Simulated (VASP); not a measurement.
A run of VASP 6.6.1:

INCAR

```
PREC = Accurate ; ENCUT = 520
EDIFF = 1E-6 ; ISMEAR = 0
SIGMA = 0.1 ; LREAL = F
LASPH = T ; NELM = 60
ALGO = Fast ; ISIF = 2
LWAVE = F ; LCHARG = F
GGA = PE ; NBANDS = 28
```

Contents of KPOINTS:

```
Automatic mesh
0
Gamma
  10 10 10
```

The input POSCAR:

```
IrPt3
1.0
    4.0057407789      0.0000000000      0.0000000000
    0.0000000000      4.0057407789      0.0000000000
    0.0000000000      0.0000000000      4.0057407789
Ir Pt
1 3
Direct
    0.0000000000      0.0000000000      0.0000000000
    0.0000000000      0.5000000000      0.5000000000
    0.5000000000      0.0000000000      0.5000000000
    0.5000000000      0.5000000000      0.0000000000
```

Potentials or basis: VASP PAW PBE potentials, release 64 (Ir, Pt).

Command:

```bash
$ cat potpaw_PBE.64/Ir/POTCAR potpaw_PBE.64/Pt/POTCAR > POTCAR
$ mpirun -np 1 vasp_std > vasp.out
```

Hardware: 1 thread of Intel(R) Xeon(R) Platinum 8559C (Emerald Rapids) (shared host).

Task: Estimate the wall time of this run.

Result: Run time: 47 s on 1 thread of Intel(R) Xeon(R) Platinum 8559C (Emerald Rapids), on a shared host, peak memory 0.22 GiB. Counts: scf iterations 16, k points 56.
